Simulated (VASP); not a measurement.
# B2O3 (Cmc2_1) in VASP: Born charges and dielectric tensor with LDA

Aim: the Born charges and dielectric tensor of B2O3 with LDA.

Program: VASP 6.6.1. These are calculated values, not measurements. Logs are shortened: lines on timing, memory, paths and dates and some standing lists are left out, and cuts for length are marked.

### 1 The crystal as given

Symmetry: Cmc2_1, No. 36, orthorhombic system. The conventional cell has a = 7.775 Å, b = 4.578 Å, c = 4.099 Å, α = 90.00°, β = 90.00°, γ = 90.00°. B (site symmetry 1) has 4 O at 1.37 to 1.50 Å as nearest neighbours. O (site symmetry m) is surrounded by 2 B at 1.37 Å. Around O (site symmetry 1) lie 3 B at 1.49 to 1.50 Å.

The cell is a database's computed one.

### 2 Born charges and dielectric tensor, LDA

Input file INCAR:

```
PREC     = Accurate       # precision mode
ENCUT    = 600            # plane-wave cutoff, eV
EDIFF    = 1E-8           # SCF threshold, eV
ISMEAR   = 0              # smearing method
SIGMA    = 0.02           # smearing width, eV
LREAL    = F              # projectors in reciprocal space
LASPH    = T              # aspherical terms in the spheres
NELM     = 80             # most SCF steps
ALGO     = Normal         # electronic algorithm
ISIF     = 2              # what is computed and relaxed
LWAVE    = F              # write WAVECAR
LCHARG   = F              # write CHGCAR
GGA      = CA             # functional
LEPSILON = T              # dielectric tensor by DFPT
IBRION   = 8              # ionic algorithm
NSW      = 1              # ionic steps
```

Input file KPOINTS:

```
regular mesh
0
Gamma
  8 8 6
```

Input file POSCAR:

```
B2O3
1.0
    3.8874900000     -2.2890300000      0.0000000000
    3.8874900000      2.2890300000      0.0000000000
    0.0000000000      0.0000000000      4.0992200000
B O
4 6
Direct
    0.0054400000      0.3249500000      0.5676100000
    0.9945600000      0.6750500000      0.0676100000
    0.3249500000      0.0054400000      0.0676100000
    0.6750500000      0.9945600000      0.5676100000
    0.7539600000      0.2460400000      0.4994200000
    0.2460400000      0.7539600000      0.9994200000
    0.9212700000      0.6606900000      0.4189800000
    0.0787300000      0.3393100000      0.9189800000
    0.6606900000      0.9212700000      0.9189800000
    0.3393100000      0.0787300000      0.4189800000
```

Potentials or basis: VASP PAW LDA potentials, release 64 (B, O).

The run is started by

```
$ cat potpaw_LDA.64/B/POTCAR potpaw_LDA.64/O/POTCAR > POTCAR
$ mpirun -np 1 vasp_std > vasp.out
```

OUTCAR:

```text
PREC = Accurate
   ENCUT = 600
   EDIFF = 1E-8
   ISMEAR = 0
   LREAL = F
   LASPH = T
   NELM = 80
   ISIF = 2
   GGA = CA
   LEPSILON = T
   IBRION = 8
   NSW = 1

 ion  position               nearest neighbor table
   1  0.005  0.325  0.568-   5 1.37   8 1.49  10 1.50   7 1.50
   2  0.995  0.675  0.068-   6 1.37   7 1.49   9 1.50   8 1.50
   3  0.325  0.005  0.068-   6 1.37  10 1.49   8 1.50   9 1.50
   4  0.675  0.995  0.568-   5 1.37   9 1.49   7 1.50  10 1.50
   5  0.754  0.246  0.499-   1 1.37   4 1.37
   6  0.246  0.754  0.999-   2 1.37   3 1.37
   7  0.921  0.661  0.419-   2 1.49   4 1.50   1 1.50
   8  0.079  0.339  0.919-   1 1.49   3 1.50   2 1.50
   9  0.661  0.921  0.919-   4 1.49   2 1.50   3 1.50
  10  0.339  0.079  0.419-   3 1.49   1 1.50   4 1.50

  LATTYP: Found a base centered orthorhombic cell.
 ALAT       =     4.5780600000
 B/A-ratio  =     1.6983132593
 C/A-ratio  =     0.8954054774

  Lattice vectors:

 A1 = (  -3.8874900000,  -2.2890300000,   0.0000000000)
 A2 = (   3.8874900000,  -2.2890300000,   0.0000000000)
 A3 = (   0.0000000000,   0.0000000000,   4.0992200000)

Analysis of symmetry for initial positions (statically):
[... 1172 lines left out ...]
  1Z    -3.823174    1.322425  -29.628836    1.132907    2.409515    5.539339   -0.733535   -2.562636    6.202756   -0.410609   -0.138598   -3.068236    4.819613   -1.020961    4.443535   -0.469581    0.276665   -1.051640   -1.585124   -1.566676    4.581034    1.400575   -0.480435    8.058440   -0.749336   -0.018486    0.832534    0.418264    1.779186    4.091074
  2X     2.413934    0.889059    1.131549  -38.707070    3.102706    3.825732    9.504838    2.303798   -0.406653   -1.451544   -0.815800    0.729774   -0.495713    0.197901   -0.557520   19.618261   -5.329580   -3.407592    4.632830    1.086053   -1.207335    3.142791    0.397704    1.399158    2.871441   -1.067301   -0.028528   -1.529767   -0.764540   -1.478585
  2Y     0.888703   -1.707416    2.408494    3.103464  -26.339487   -1.321595   -2.297110    6.492773    0.141133    0.823455    1.509898   -2.563688   -1.760449   -0.127202   -0.255750   -4.449580    4.498426    1.289177    0.924679    5.810857    0.497745    2.643594    5.442914   -0.288830   -0.666530    5.701789   -0.594450    0.789773   -1.282552    0.687763
  2Z    -1.132907   -2.409515    5.539339    3.823174   -1.322425  -29.628836    0.410609    0.138598   -3.068236    0.733535    2.562636    6.202756    0.469581   -0.276665   -1.051640   -4.819613    1.020961    4.443535   -1.400575    0.480435    8.058440    1.585124    1.566676    4.581034   -0.418264   -1.779186    4.091074    0.749336    0.018486    0.832534
  3X    -1.451544    0.815800   -0.729774    9.504838   -2.303798    0.406653  -38.707070   -3.102706   -3.825732    2.413934   -0.889059   -1.131549   -0.495713   -0.197901    0.557520   19.618261    5.329580    3.407592   -1.529767    0.764540    1.478585    2.871441    1.067301    0.028528    3.142791   -0.397704   -1.399158    4.632830   -1.086053    1.207335
  3Y    -0.823455    1.509898   -2.563688    2.297110    6.492773    0.141133   -3.103464  -26.339487   -1.321595   -0.888703   -1.707416    2.408494    1.760449   -0.127202   -0.255750    4.449580    4.498426    1.289177   -0.789773   -1.282552    0.687763    0.666530    5.701789   -0.594450   -2.643594    5.442914   -0.288830   -0.924679    5.810857    0.497745
  3Z    -0.733535    2.562636    6.202756   -0.410609    0.138598   -3.068236   -3.823174   -1.322425  -29.628836    1.132907   -2.409515    5.539339   -0.469581   -0.276665   -1.051640    4.819613    1.020961    4.443535   -0.749336    0.018486    0.832534    0.418264   -1.779186    4.091074   -1.585124    1.566676    4.581034    1.400575    0.480435    8.058440
  4X     9.504838   -2.303798   -0.406653   -1.451544    0.815800    0.729774    2.413934   -0.889059    1.131549  -38.707070   -3.102706    3.825732   19.618261    5.329580   -3.407592   -0.495713   -0.197901   -0.557520    2.871441    1.067301   -0.028528   -1.529767    0.764540   -1.478585    4.632830   -1.086053   -1.207335    3.142791   -0.397704    1.399158
  4Y     2.297110    6.492773   -0.141133   -0.823455    1.509898    2.563688   -0.888703   -1.707416   -2.408494   -3.103464  -26.339487    1.321595    4.449580    4.498426   -1.289177    1.760449   -0.127202    0.255750    0.666530    5.701789    0.594450   -0.789773   -1.282552   -0.687763   -0.924679    5.810857   -0.497745   -2.643594    5.442914    0.288830
  4Z     0.410609   -0.138598   -3.068236    0.733535   -2.562636    6.202756   -1.132907    2.409515    5.539339    3.823174    1.322425  -29.628836   -4.819613   -1.020961    4.443535    0.469581    0.276665   -1.051640   -0.418264    1.779186    4.091074    0.749336   -0.018486    0.832534   -1.400575   -0.480435    8.058440    1.585124   -1.566676    4.581034
  5X    19.620412   -4.449416    4.819884   -0.493653   -1.761631    0.469024   -0.493653    1.761631   -0.469024   19.620412    4.449416   -4.819884  -62.907990    0.000000    0.000000    0.551400    0.000000    0.000000    9.301880    5.836791   -1.100401    2.749656   -1.207175    3.283185    2.749656    1.207175   -3.283185    9.301880   -5.836791    1.100401
  5Y    -5.293029    4.480901   -1.045885    0.239540   -0.144193   -0.253958   -0.239540   -0.144193   -0.253958    5.293029    4.480901   -1.045885    0.000000  -13.372790    3.101151    0.000000    0.911040   -0.085198    4.729103    2.523147    0.155377   -0.460727   -0.628981   -0.363510    0.460727   -0.628981   -0.363510   -4.729103    2.523147    0.155377
  5Z     3.382992   -1.278952    4.398418   -0.581415   -0.246645   -1.013788    0.581415   -0.246645   -1.013788   -3.382992   -1.278952    4.398418    0.000000    3.078674  -11.098657    0.000000    0.064865    0.824938   -0.050631    0.663043   -0.949884    2.592228   -0.709216    2.702113   -2.592228   -0.709216    2.702113    0.050631    0.663043   -0.949884
  6X    -0.493653   -1.761631   -0.469024   19.620412   -4.449416   -4.819884   19.620412    4.449416    4.819884   -0.493653    1.761631    0.469024    0.551400    0.000000    0.000000  -62.907990    0.000000    0.000000    2.749656   -1.207175   -3.283185    9.301880    5.836791    1.100401    9.301880   -5.836791   -1.100401    2.749656    1.207175    3.283185
  6Y     0.239540   -0.144193    0.253958   -5.293029    4.480901    1.045885    5.293029    4.480901    1.045885   -0.239540   -0.144193    0.253958    0.000000    0.911040    0.085198    0.000000  -13.372790   -3.101151   -0.460727   -0.628981    0.363510    4.729103    2.523147   -0.155377   -4.729103    2.523147   -0.155377    0.460727   -0.628981    0.363510
  6Z     0.581415    0.246645   -1.013788   -3.382992    1.278952    4.398418    3.382992    1.278952    4.398418   -0.581415    0.246645   -1.013788    0.000000   -0.064865    0.824938    0.000000   -3.078674  -11.098657   -2.592228    0.709216    2.702113    0.050631   -0.663043   -0.949884   -0.050631   -0.663043   -0.949884    2.592228    0.709216    2.702113
  7X     3.136819    2.642128   -1.596759    4.625250    0.922824   -1.393103   -1.520920   -0.798775   -0.742109    2.878611    0.657629   -0.424589    9.301323    4.732122   -0.027781    2.749745   -0.459009   -2.617369  -20.978106   -9.095791    7.120728    0.187685    1.275849    0.499390   -0.586509    0.059746   -0.945662    0.206102    0.063277    0.127253
  7Y     0.380400    5.450860   -1.553490    1.069302    5.819723    0.470704    0.778502   -1.282714    0.002087    1.081788    5.704938    1.792367    5.834562    2.507320    0.664997   -1.209156   -0.645860    0.711388   -9.096496  -31.295871   -2.993127    1.274437    1.078565    1.147995   -0.057101    1.743077   -0.892901   -0.056238   10.919963    0.649980
  7Z    -1.402895    0.317442    4.636487   -1.209856    0.524874    8.002251    1.470293    0.678986    0.762920   -0.036280    0.583338    4.157692   -1.098537    0.155796   -0.952979   -3.281230    0.362377    2.703952    7.113599   -2.996315  -33.866186   -0.510211   -1.150612    6.557264   -0.931765    0.884334    8.471830   -0.113119    0.639779   -0.473231
  8X     4.625250    0.922824    1.393103    3.136819    2.642128    1.596759    2.878611    0.657629    0.424589   -1.520920   -0.798775    0.742109    2.749745   -0.459009    2.617369    9.301323    4.732122    0.027781    0.187685    1.275849   -0.499390  -20.978106   -9.095791   -7.120728    0.206102    0.063277   -0.127253   -0.586509    0.059746    0.945662
  8Y     1.069302    5.819723   -0.470704    0.380400    5.450860    1.553490    1.081788    5.704938   -1.792367    0.778502   -1.282714   -0.002087   -1.209156   -0.645860   -0.711388    5.834562    2.507320   -0.664997    1.274437    1.078565   -1.147995   -9.096496  -31.295871    2.993127   -0.056238   10.919963   -0.649980   -0.057101    1.743077    0.892901
  8Z     1.209856   -0.524874    8.002251    1.402895   -0.317442    4.636487    0.036280   -0.583338    4.157692   -1.470293   -0.678986    0.762920    3.281230   -0.362377    2.703952    1.098537   -0.155796   -0.952979    0.510211    1.150612    6.557264   -7.113599    2.996315  -33.866186    0.113119   -0.639779   -0.473231    0.931765   -0.884334    8.471830
  9X    -1.520920    0.798775   -0.742109    2.878611   -0.657629   -0.424589    3.136819   -2.642128   -1.596759    4.625250   -0.922824   -1.393103    2.749745    0.459009   -2.617369    9.301323   -4.732122   -0.027781   -0.586509   -0.059746   -0.945662    0.206102   -0.063277    0.127253  -20.978106    9.095791    7.120728    0.187685   -1.275849    0.499390
  9Y    -0.778502   -1.282714   -0.002087   -1.081788    5.704938   -1.792367   -0.380400    5.450860    1.553490   -1.069302    5.819723   -0.470704    1.209156   -0.645860   -0.711388   -5.834562    2.507320   -0.664997    0.057101    1.743077    0.892901    0.056238   10.919963   -0.649980    9.096496  -31.295871    2.993127   -1.274437    1.078565   -1.147995
  9Z     1.470293   -0.678986    0.762920   -0.036280   -0.583338    4.157692   -1.402895   -0.317442    4.636487   -1.209856   -0.524874    8.002251   -3.281230   -0.362377    2.703952   -1.098537   -0.155796   -0.952979   -0.931765   -0.884334    8.471830   -0.113119   -0.639779   -0.473231    7.113599    2.996315  -33.866186   -0.510211    1.150612    6.557264
 10X     2.878611   -0.657629    0.424589   -1.520920    0.798775    0.742109    4.625250   -0.922824    1.393103    3.136819   -2.642128    1.596759    9.301323   -4.732122    0.027781    2.749745    0.459009    2.617369    0.206102   -0.063277   -0.127253   -0.586509   -0.059746    0.945662    0.187685   -1.275849   -0.499390  -20.978106    9.095791   -7.120728
 10Y    -1.081788    5.704938    1.792367   -0.778502   -1.282714    0.002087   -1.069302    5.819723    0.470704   -0.380400    5.450860   -1.553490   -5.834562    2.507320    0.664997    1.209156   -0.645860    0.711388    0.056238   10.919963    0.649980    0.057101    1.743077   -0.892901   -1.274437    1.078565    1.147995    9.096496  -31.295871   -2.993127
 10Z     0.036280    0.583338    4.157692   -1.470293    0.678986    0.762920    1.209856    0.524874    8.002251    1.402895    0.317442    4.636487    1.098537    0.155796   -0.952979    3.281230    0.362377    2.703952    0.113119    0.639779   -0.473231    0.931765    0.884334    8.471830    0.510211   -1.150612    6.557264   -7.113599   -2.996315  -33.866186

 Eigenvectors and eigenvalues of the dynamical matrix
   1 f  =   38.028417 THz   238.939591 2PiTHz 1268.491452 cm-1   157.272825 meV
   2 f  =   38.023373 THz   238.907900 2PiTHz 1268.323211 cm-1   157.251966 meV
   3 f  =   35.804146 THz   224.964085 2PiTHz 1194.297764 cm-1   148.073984 meV
   4 f  =   33.660631 THz   211.495980 2PiTHz 1122.797784 cm-1   139.209120 meV
   5 f  =   31.751875 THz   199.502915 2PiTHz 1059.128548 cm-1   131.315145 meV
   6 f  =   30.193918 THz   189.713981 2PiTHz 1007.160686 cm-1   124.871954 meV
[... 19 lines left out ...]
  26 f  =    8.795063 THz    55.261012 2PiTHz  293.371732 cm-1    36.373443 meV
  27 f  =    8.497359 THz    53.390482 2PiTHz  283.441389 cm-1    35.142238 meV
  28 f/i=    0.002806 THz     0.017629 2PiTHz    0.093590 cm-1     0.011604 meV
  29 f/i=    0.005448 THz     0.034232 2PiTHz    0.181732 cm-1     0.022532 meV
  30 f/i=    0.007295 THz     0.045837 2PiTHz    0.243343 cm-1     0.030171 meV

 MACROSCOPIC STATIC DIELECTRIC TENSOR IONIC CONTRIBUTION
 ------------------------------------------------------
           3.037752    -0.000000     0.000000
          -0.000000     3.035928     0.000000
           0.000000     0.000000     3.053570
 ------------------------------------------------------

 ELASTIC MODULI CONTR FROM IONIC RELAXATION (kBar)
 Direction    XX          YY          ZZ          XY          YZ          ZX
 --------------------------------------------------------------------------------
 XX       -3346.3761  -1146.0965   -495.1499     -0.0000      0.0000      0.0000
 YY       -1146.0965  -2156.5248   -672.3722     -0.0000      0.0000      0.0000
 ZZ        -495.1499   -672.3722  -1126.9675     -0.0000      0.0000      0.0000
 XY          -0.0000      0.0000     -0.0000   -683.6670     -0.0000      0.0000
 YZ           0.0000      0.0000      0.0000      0.0000   -161.5100     -0.0000
 ZX           0.0000      0.0000      0.0000      0.0000     -0.0000   -300.5674
 --------------------------------------------------------------------------------

 PIEZOELECTRIC TENSOR IONIC CONTR  for field in x, y, z        (C/m^2)
          XX          YY          ZZ          XY          YZ          ZX
  --------------------------------------------------------------------------------
  x     0.00000     0.00000     0.00000     0.00000    -0.00000    -0.47635
  y     0.00000     0.00000     0.00000    -0.00000     0.09549     0.00000
  z    -0.21491    -0.02675     0.09848    -0.00000    -0.00000    -0.00000
```

It took 55 min on 1 thread of Intel Xeon 6975P-C (Granite Rapids), shared host; peak memory 1.1 GiB.

What came out:

```
Band gap on the k mesh                                  : 8.55 eV, indirect (least direct gap 8.86 eV)
Electronic dielectric tensor (diagonal)                 : 3.11, 2.96, 3.00
Born charges (mean of the diagonal)                     : B +2.56; O -1.72, -1.71 e
Highest phonon frequency at Γ, LO-TO splitting left out : 1268 cm⁻¹
```

Levels at points of the mesh, in eV from the valence-band top:
| k point | band 21 | band 22 | band 23 | band 24 | band 25 | band 26 | band 27 | band 28 |
| --- | --- | --- | --- | --- | --- | --- | --- | --- |
| (0.00, 0.00, 0.00) | -1.51 | -0.70 | -0.37 | -0.30 | 8.55 | 8.96 | 9.46 | 10.48 |
| (0.50, 0.00, 0.00) | -1.50 | -0.86 | -0.51 | -0.27 | 9.49 | 9.60 | 9.70 | 10.42 |
| (0.50, 0.50, 0.00) | -0.94 | -0.86 | -0.83 | -0.49 | 9.10 | 9.46 | 9.56 | 10.16 |
| (0.00, 0.00, 0.50) | -0.89 | -0.89 | -0.07 | -0.07 | 8.96 | 8.96 | 10.63 | 10.63 |
| (0.50, 0.00, 0.50) | -0.60 | -0.60 | -0.40 | -0.40 | 9.42 | 9.42 | 10.26 | 10.26 |
| (0.50, 0.50, 0.50) | -1.38 | -1.38 | -0.59 | -0.59 | 9.32 | 9.32 | 9.56 | 9.56 |

Phonon frequencies in cm⁻¹ (negative: imaginary):
| q point | frequencies |
| --- | --- |
| (0.000, 0.000, 0.000) | 0 0 0 283 293 326 379 445 517 550 582 587 677 707 715 804 832 837 879 880 888 898 923 970 1007 1059 1123 1194 1268 1268 |

Electronic dielectric tensor:
```
3.11 0.00 0.00
0.00 2.96 0.00
0.00 0.00 3.00
```

Born effective charge tensors (e):
atom 1, B
```
 2.86 -0.18  0.11
 0.13  2.38 -0.05
-0.05 -0.02  2.45
```
atom 2, B
```
 2.86 -0.18 -0.11
 0.13  2.38  0.05
 0.05  0.02  2.45
```
atom 3, B
```
 2.86  0.18  0.11
-0.13  2.38  0.05
-0.05  0.02  2.45
```
atom 4, B
```
 2.86  0.18 -0.11
-0.13  2.38 -0.05
 0.05 -0.02  2.45
```
atom 5, O
```
-2.93  0.00  0.00
 0.00 -1.11  0.04
 0.00  0.02 -1.10
```
atom 6, O
```
-2.93  0.00  0.00
 0.00 -1.11 -0.04
 0.00 -0.02 -1.10
```
atom 7, O
```
-1.40 -0.49  0.38
-0.51 -1.83 -0.10
 0.24 -0.16 -1.90
```
atom 8, O
```
-1.40 -0.49 -0.38
-0.51 -1.83  0.10
-0.24  0.16 -1.90
```
atom 9, O
```
-1.40  0.49  0.38
 0.51 -1.83  0.10
 0.24  0.16 -1.90
```
atom 10, O
```
-1.40  0.49 -0.38
 0.51 -1.83 -0.10
-0.24 -0.16 -1.90
```

A k mesh can miss the band edges. LDA gaps usually lie below the measured ones, often by a third to a half.
